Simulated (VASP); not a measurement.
# Ta2Ni (I4/mcm) in VASP: notebook

The runs below take Ta2Ni through single point, with PBEsol+U.

All numbers are computed with VASP 6.6.1; they aren't measurements. Logs are shortened: lines on timing, memory, paths and dates and some standing lists are left out, and cuts for length are marked.

## Step 1: The cell of the first run

It takes space group I4/mcm (No. 140, tetragonal). Conventional cell: a = 6.216 Å, b = 6.216 Å, c = 4.872 Å, α = 90.00°, β = 90.00°, γ = 90.00°. Within 3.5 Å of Ta (site symmetry m2m) lie 4 Ni at 2.64 Å and 11 Ta at 2.78 to 3.31 Å. Ni (site symmetry 422) has 2 Ni at 2.44 Å and 8 Ta at 2.64 Å within 3.2 Å.

## Step 2: Single point, PBEsol+U

Contents of INCAR:

```
ALGO = Normal ; EDIFF = 1E-6
ENCUT = 520 ; GGA = PS
ISIF = 2 ; ISMEAR = -1
LASPH = T ; LCHARG = F
LDAU = T ; LDAUJ = 0 0
LDAUL = -1 2 ; LDAUPRINT = 1
LDAUTYPE = 2 ; LDAUU = 0 5
LMAXMIX = 4 ; LREAL = F
LWAVE = F ; NBANDS = 41
NELM = 150 ; PREC = Accurate
SIGMA = 0.1
```

Contents of KPOINTS:

```
k-points
0
Gamma
  6 6 6
```

Contents of POSCAR:

```
Ta2Ni
1.0
   -3.1080000000      3.1080000000      2.4360000000
    3.1080000000     -3.1080000000      2.4360000000
    3.1080000000      3.1080000000     -2.4360000000
Ta Ni
4 2
Direct
    0.1580000000      0.6580000000      0.8160000000
    0.6580000000      0.8420000000      0.5000000000
    0.8420000000      0.3420000000      0.1840000000
    0.3420000000      0.1580000000      0.5000000000
    0.7500000000      0.7500000000      0.0000000000
    0.2500000000      0.2500000000      0.0000000000
```

Potentials or basis: VASP PAW PBE potentials, release 64 (Ta_pv, Ni).

Started as:

```bash
> cat potpaw_PBE.64/Ta_pv/POTCAR potpaw_PBE.64/Ni/POTCAR > POTCAR
> mpirun -np 1 vasp_std > vasp.out
```

OUTCAR:

```text
EDIFF = 1E-6
   ENCUT = 520
   GGA = PS
   ISIF = 2
   ISMEAR = -1
   LASPH = T
   LREAL = F
   NELM = 150
   PREC = Accurate

 ion  position               nearest neighbor table
   1  0.158  0.658  0.816-   5 2.64   6 2.64   5 2.64   6 2.64   3 2.78   3 2.92   3 2.92   2 3.13
                             4 3.13   4 3.13   2 3.13   4 3.31   2 3.31   2 3.31   4 3.31
   2  0.658  0.842  0.500-   6 2.64   5 2.64   5 2.64   6 2.64   4 2.78   4 2.92   4 2.92   1 3.13
                             3 3.13   1 3.13   3 3.13   1 3.31   3 3.31   1 3.31   3 3.31
   3  0.842  0.342  0.184-   5 2.64   6 2.64   5 2.64   6 2.64   1 2.78   1 2.92   1 2.92   4 3.13
                             2 3.13   2 3.13   4 3.13   2 3.31   4 3.31   4 3.31   2 3.31
   4  0.342  0.158  0.500-   5 2.64   6 2.64   6 2.64   5 2.64   2 2.78   2 2.92   2 2.92   1 3.13
                             3 3.13   1 3.13   3 3.13   1 3.31   3 3.31   3 3.31   1 3.31
   5  0.750  0.750  0.000-   6 2.44   6 2.44   1 2.64   2 2.64   3 2.64   4 2.64   2 2.64   4 2.64
                             1 2.64   3 2.64
   6  0.250  0.250  0.000-   5 2.44   5 2.44   1 2.64   3 2.64   4 2.64   3 2.64   4 2.64   1 2.64
                             2 2.64   2 2.64

  LATTYP: Found a body centered tetragonal cell.
 ALAT       =     6.2160000000
 C/A-ratio  =     0.7837837838

  Lattice vectors:

 A1 = (  -3.1080000000,   3.1080000000,   2.4360000000)
 A2 = (   3.1080000000,  -3.1080000000,   2.4360000000)
 A3 = (   3.1080000000,   3.1080000000,  -2.4360000000)

Analysis of symmetry for initial positions (statically):
=====================================================================
 Subroutine PRICEL returns:
 Original cell was already a primitive cell.

 Routine SETGRP: Setting up the symmetry group for a
 body centered tetragonal supercell.

 Subroutine GETGRP returns: Found 16 space group operations
 (whereof  8 operations were pure point group operations)
 out of a pool of 16 trial point group operations.

The static configuration has the point symmetry C_4h.
 The point group associated with its full space group is D_4h.

Analysis of symmetry for dynamics (positions and initial velocities):
=====================================================================
 Subroutine PRICEL returns:
 Original cell was already a primitive cell.

 Routine SETGRP: Setting up the symmetry group for a
 body centered tetragonal supercell.

 Subroutine GETGRP returns: Found 16 space group operations
 (whereof  8 operations were pure point group operations)
 out of a pool of 16 trial point group operations.

The dynamic configuration has the point symmetry C_4h.
 The point group associated with its full space group is D_4h.

 Subroutine INISYM returns: Found 16 space group operations
 (whereof  8 operations are pure point group operations),
 and found     1 'primitive' translations

----------------------------------------------------------------------------------------

                                     Primitive cell

  volume of cell :      94.1238

  direct lattice vectors                    reciprocal lattice vectors
    -3.108000000  3.108000000  2.436000000     0.000000000  0.160875161  0.205254516
     3.108000000 -3.108000000  2.436000000     0.160875161  0.000000000  0.205254516
     3.108000000  3.108000000 -2.436000000     0.160875161  0.160875161  0.000000000

  length of vectors
     5.025278500  5.025278500  5.025278500     0.260787717  0.260787717  0.227511834

  position of ions in fractional coordinates (direct lattice)
     0.158000000  0.658000000  0.816000000
     0.658000000  0.842000000  0.500000000
     0.842000000  0.342000000  0.184000000
     0.342000000  0.158000000  0.500000000
     0.750000000  0.750000000  0.000000000
     0.250000000  0.250000000  0.000000000

  ion indices of the primitive-cell ions
   primitive index   ion index
                 1           1
                 2           2
                 3           3
                 4           4
                 5           5
                 6           6

----------------------------------------------------------------------------------------

 KPOINTS: k-points

Automatic generation of k-mesh.
 Grid dimensions read from file:
 generate k-points for:    6    6    6

 Generating k-lattice:
[... 71 lines left out ...]
   TEBEG  =    0.0;   TEEND  =   0.0 temperature during run
   PSTRESS=    0.0 pullay stress
   NELECT =      64.0000    total number of electrons
   NUPDOWN=      -1.0000    fix difference up-down
   EMIN   =  10.00;   EMAX   =-10.00  energy-range for DOS
   EFERMI =   0.00;   METHOD = LEGACY
   ISMEAR =    -1;   SIGMA  =   0.10  broadening in eV -4-tet -1-fermi 0-gaus
   EFERMI_NEDOS =   21; number of points for ismear=-14 and -15
   IALGO  =     38    algorithm
   IMIX   =      4    mixing-type and parameters
     AMIX     =   0.40;   BMIX     =  1.00
     AMIX_MAG =   1.60;   BMIX_MAG =  1.00
  volume/ion in A,a.u.               =      15.69       105.86
  Fermi-wavevector in a.u.,A,eV,Ry     =   1.439578  2.720407 28.196489  2.072383
  Thomas-Fermi vector in A             =   2.558418
   LORBIT       =      0    0 simple, 1 ext, 2 COOP (PROOUT), +10 PAW based schemes
 LDA+U is selected, type is set to LDAUTYPE =  2
   angular momentum for each species LDAUL =    -1    2
   U (eV)           for each species LDAUU =   0.0  5.0
   J (eV)           for each species LDAUJ =   0.0  0.0
   GGA     = PS    functional components
   LHFCALC =     F    Hartree Fock is set to
   AEXX    =    0.0000 exact exchange contribution
   IVDW    =     0    specifies the selected vdW correction
   LEPSILON=     F    determine dielectric tensor
   LRPA    =     F    only Hartree local field effects (RPA)
 non-spin polarized calculation
  energy-cutoff  :      520.00
  volume of cell :       94.12
 maximum number of plane-waves:      2562
 NGX is ok and might be reduce to    40
   NGX = 19   NGY = 19   NGZ = 19

atom =   5  type =  2  l = 2

 onsite density matrix

spin component  1

  0.8466 -0.0000  0.0000  0.0000  0.0000
 -0.0000  0.8866 -0.0000  0.0000  0.0000
  0.0000 -0.0000  0.8030 -0.0000  0.0000
  0.0000  0.0000 -0.0000  0.8866  0.0000
  0.0000  0.0000  0.0000  0.0000  0.8747

spin component  2

  0.8466 -0.0000  0.0000  0.0000  0.0000
 -0.0000  0.8866 -0.0000  0.0000  0.0000
  0.0000 -0.0000  0.8030 -0.0000  0.0000
  0.0000  0.0000 -0.0000  0.8866  0.0000
  0.0000  0.0000  0.0000  0.0000  0.8747

 occupancies and eigenvectors

  o =  0.8030  v =  0.0000 -0.0000  1.0000  0.0000  0.0000  0.0000  0.0000  0.0000  0.0000  0.0000      0.0000  0.0000  0.0000  0.0000  0.0000  0.0000  0.0000  0.0000  0.0000  0.0000
  o =  0.8030  v =  0.0000  0.0000  0.0000  0.0000  0.0000  0.0000 -0.0000  1.0000  0.0000  0.0000      0.0000  0.0000  0.0000  0.0000  0.0000  0.0000  0.0000  0.0000  0.0000  0.0000
  o =  0.8466  v =  0.0000  0.0000  0.0000  0.0000  0.0000  1.0000  0.0000  0.0000  0.0000  0.0000      0.0000  0.0000  0.0000  0.0000  0.0000  0.0000  0.0000  0.0000  0.0000  0.0000
  o =  0.8466  v =  1.0000  0.0000  0.0000  0.0000  0.0000  0.0000  0.0000  0.0000  0.0000  0.0000      0.0000  0.0000  0.0000  0.0000  0.0000  0.0000  0.0000  0.0000  0.0000  0.0000
  o =  0.8747  v =  0.0000 -0.0000 -0.0000 -0.0000  1.0000  0.0000  0.0000  0.0000  0.0000  0.0000      0.0000  0.0000  0.0000  0.0000  0.0000  0.0000  0.0000  0.0000  0.0000  0.0000
  o =  0.8747  v =  0.0000  0.0000  0.0000  0.0000  0.0000  0.0000 -0.0000 -0.0000 -0.0000  1.0000      0.0000  0.0000  0.0000  0.0000  0.0000  0.0000  0.0000  0.0000  0.0000  0.0000
  o =  0.8866  v =  0.0000 -0.9106 -0.0000 -0.4133 -0.0000  0.0000  0.0000  0.0000  0.0000  0.0000      0.0000  0.0000  0.0000  0.0000  0.0000  0.0000  0.0000  0.0000  0.0000  0.0000
  o =  0.8866  v =  0.0000  0.0000  0.0000  0.0000  0.0000  0.0000 -0.9106 -0.0000 -0.4133 -0.0000      0.0000  0.0000  0.0000  0.0000  0.0000  0.0000  0.0000  0.0000  0.0000  0.0000
  o =  0.8866  v =  0.0000  0.0000  0.0000  0.0000  0.0000  0.0000 -0.4133 -0.0000  0.9106  0.0000      0.0000  0.0000  0.0000  0.0000  0.0000  0.0000  0.0000  0.0000  0.0000  0.0000
  o =  0.8866  v =  0.0000 -0.4133 -0.0000  0.9106  0.0000  0.0000  0.0000  0.0000  0.0000  0.0000      0.0000  0.0000  0.0000  0.0000  0.0000  0.0000  0.0000  0.0000  0.0000  0.0000

atom =   6  type =  2  l = 2

 onsite density matrix

spin component  1

  0.8466  0.0000  0.0000 -0.0000 -0.0000
  0.0000  0.8866 -0.0000  0.0000 -0.0000
  0.0000 -0.0000  0.8030  0.0000  0.0000
 -0.0000  0.0000  0.0000  0.8866  0.0000
 -0.0000 -0.0000  0.0000  0.0000  0.8747

spin component  2

  0.8466  0.0000  0.0000 -0.0000 -0.0000
  0.0000  0.8866 -0.0000  0.0000 -0.0000
  0.0000 -0.0000  0.8030  0.0000  0.0000
 -0.0000  0.0000  0.0000  0.8866  0.0000
 -0.0000 -0.0000  0.0000  0.0000  0.8747

 occupancies and eigenvectors

  o =  0.8030  v =  0.0000 -0.0000 -1.0000 -0.0000  0.0000  0.0000  0.0000  0.0000  0.0000  0.0000      0.0000  0.0000  0.0000  0.0000  0.0000  0.0000  0.0000  0.0000  0.0000  0.0000
  o =  0.8030  v =  0.0000  0.0000  0.0000  0.0000  0.0000  0.0000 -0.0000 -1.0000 -0.0000  0.0000      0.0000  0.0000  0.0000  0.0000  0.0000  0.0000  0.0000  0.0000  0.0000  0.0000
  o =  0.8466  v =  0.0000  0.0000  0.0000  0.0000  0.0000  1.0000  0.0000  0.0000  0.0000  0.0000      0.0000  0.0000  0.0000  0.0000  0.0000  0.0000  0.0000  0.0000  0.0000  0.0000
  o =  0.8466  v =  1.0000  0.0000  0.0000  0.0000  0.0000  0.0000  0.0000  0.0000  0.0000  0.0000      0.0000  0.0000  0.0000  0.0000  0.0000  0.0000  0.0000  0.0000  0.0000  0.0000
  o =  0.8747  v =  0.0000  0.0000  0.0000  0.0000  1.0000  0.0000  0.0000  0.0000  0.0000  0.0000      0.0000  0.0000  0.0000  0.0000  0.0000  0.0000  0.0000  0.0000  0.0000  0.0000
  o =  0.8747  v =  0.0000  0.0000  0.0000  0.0000  0.0000  0.0000  0.0000  0.0000  0.0000  1.0000      0.0000  0.0000  0.0000  0.0000  0.0000  0.0000  0.0000  0.0000  0.0000  0.0000
  o =  0.8866  v =  0.0000  0.0000  0.0000  0.0000  0.0000  0.0000  0.9951 -0.0000 -0.0985  0.0000      0.0000  0.0000  0.0000  0.0000  0.0000  0.0000  0.0000  0.0000  0.0000  0.0000
  o =  0.8866  v =  0.0000  0.9951 -0.0000 -0.0985  0.0000  0.0000  0.0000  0.0000  0.0000  0.0000      0.0000  0.0000  0.0000  0.0000  0.0000  0.0000  0.0000  0.0000  0.0000  0.0000
  o =  0.8866  v =  0.0000  0.0000  0.0000  0.0000  0.0000  0.0000 -0.0985  0.0000 -0.9951  0.0000      0.0000  0.0000  0.0000  0.0000  0.0000  0.0000  0.0000  0.0000  0.0000  0.0000
  o =  0.8866  v =  0.0000 -0.0985  0.0000 -0.9951  0.0000  0.0000  0.0000  0.0000  0.0000  0.0000      0.0000  0.0000  0.0000  0.0000  0.0000  0.0000  0.0000  0.0000  0.0000  0.0000

 number of electron      64.0000001 magnetization

 Free energy of the ion-electron system (eV)
  ---------------------------------------------------
  ext. energy  EPLUGINS =         0.00000000
  ---------------------------------------------------
  free energy    TOTEN  =       -57.50053614 eV

  energy without entropy =      -57.30153740  energy(sigma->0) =      -57.40103677

 E-fermi :   6.3906     XC(G=0): -12.8670

 val. band max:        6.3904951943   @ k =   0.0000   0.0000   0.0000
 cond. band min:       6.4151498925   @ k =   0.5000   0.5000   0.5000
 fundamental gap:      0.0246546982
 Fermi energy:         6.3906279543

 k-point     1 :       0.0000    0.0000    0.0000
  band No.  band energies     occupation
      1     -28.0961      2.00000
      2     -28.0832      2.00000
      3     -27.9478      2.00000
      4     -27.9478      2.00000
      5     -27.8849      2.00000
      6     -27.8849      2.00000
[... 1045 lines left out ...]
     40       9.6413      0.00000
     41      10.1168      0.00000

 [... further k-points ...]

------------------------ aborting loop because EDIFF is reached ----------------------------------------

  FORCE on cell =-STRESS in cart. coord.  units (eV):
  Direction    XX          YY          ZZ          XY          YZ          ZX
  --------------------------------------------------------------------------------------
  -------------------------------------------------------------------------------------
  Total       -5.9436358     -5.9436358     -6.4346026      0.0000000      0.0000000      0.0000000
  in kB     -101.1727317   -101.1727317   -109.5299814      0.0000000      0.0000000      0.0000000
  external PRESSURE =    -103.9584816 kB  Pullay stress =       0.0000000 kB

 VOLUME and BASIS-vectors are now :
 -----------------------------------------------------------------------------
  energy-cutoff  :      520.00
  volume of cell :       94.12
      direct lattice vectors                 reciprocal lattice vectors
    -3.108000000  3.108000000  2.436000000     0.000000000  0.160875161  0.205254516
     3.108000000 -3.108000000  2.436000000     0.160875161  0.000000000  0.205254516
     3.108000000  3.108000000 -2.436000000     0.160875161  0.160875161  0.000000000

 POSITION                                       TOTAL-FORCE (eV/Angst)
 -----------------------------------------------------------------------------------
      4.09013      0.98213      0.00000         0.155398      0.155398      0.000000
      2.12587      0.98213      2.43600        -0.155398      0.155398     -0.000000
     -0.98213      2.12587      2.43600        -0.155398     -0.155398      0.000000
      0.98213      2.12587      0.00000         0.155398     -0.155398     -0.000000
      0.00000      0.00000      3.65400        -0.000000      0.000000     -0.000000
      0.00000      0.00000      1.21800        -0.000000      0.000000     -0.000000
 -----------------------------------------------------------------------------------
    total drift:                               -0.000000     -0.000000      0.000000

  FREE ENERGIE OF THE ION-ELECTRON SYSTEM (eV)
  ---------------------------------------------------
  free  energy   TOTEN  =       -57.5005361412 eV

  energy  without entropy=      -57.3015373985  energy(sigma->0) =      -57.40103677
```

Wall time 76 s (1 thread of AMD EPYC 9R45 (Zen 5), shared host); peak memory 0.26 GiB.

What came out:

* Free energy: -57.5005 eV
* Pressure: -10.4 GPa
* Largest force: 0.220 eV/Å
* Band gap on the k mesh: zero (bands 32 and 33 overlap by 0.54 eV)

Forces in eV/Å, atoms in the order of the input:
```
Ta   0.155  0.155  0.000
Ta  -0.155  0.155  0.000
Ta  -0.155 -0.155  0.000
Ta   0.155 -0.155  0.000
Ni   0.000  0.000  0.000
Ni   0.000  0.000  0.000
```

Stress tensor (GPa, compression positive):
```
-10.12   0.00   0.00
  0.00 -10.12   0.00
  0.00   0.00 -10.95
```

Levels at points of the mesh, in eV from the Fermi level:
| k point | band 30 | band 31 | band 32 | band 33 | band 34 | band 35 |
| --- | --- | --- | --- | --- | --- | --- |
| (0.00, 0.00, 0.00) | -0.88 | -0.39 | -0.39 | 0.00 | 0.61 | 0.85 |
| (0.50, 0.00, 0.00) | -0.90 | -0.03 | -0.03 | 0.12 | 0.12 | 0.60 |
| (0.50, 0.50, 0.00) | -1.02 | -0.25 | -0.05 | 0.05 | 0.24 | 1.28 |
| (0.50, 0.50, 0.50) | -1.22 | -0.38 | 0.02 | 0.67 | 0.82 | 0.82 |

Eigenvalues of the final occupation matrices:
| site | spin | trace | eigenvalues |
| --- | --- | --- | --- |
| site 5 d | 1 | 4.30 | 0.80 0.85 0.87 0.89 0.89 |
| site 5 d | 2 | 4.30 | 0.80 0.85 0.87 0.89 0.89 |
| site 6 d | 1 | 4.30 | 0.80 0.85 0.87 0.89 0.89 |
| site 6 d | 2 | 4.30 | 0.80 0.85 0.87 0.89 0.89 |

Caveat: the PAW data sets were made with another functional, which shifts forces and pressure a little; spin-orbit coupling is left out, which moves the levels of the heavy elements; U without spin polarisation on a metal has little footing; the U is typed as a test and isn't derived for this compound. Spin polarisation is off, so any magnetic state and its effect on volume and gap are missing.

(Continued in part 2 of 2.)
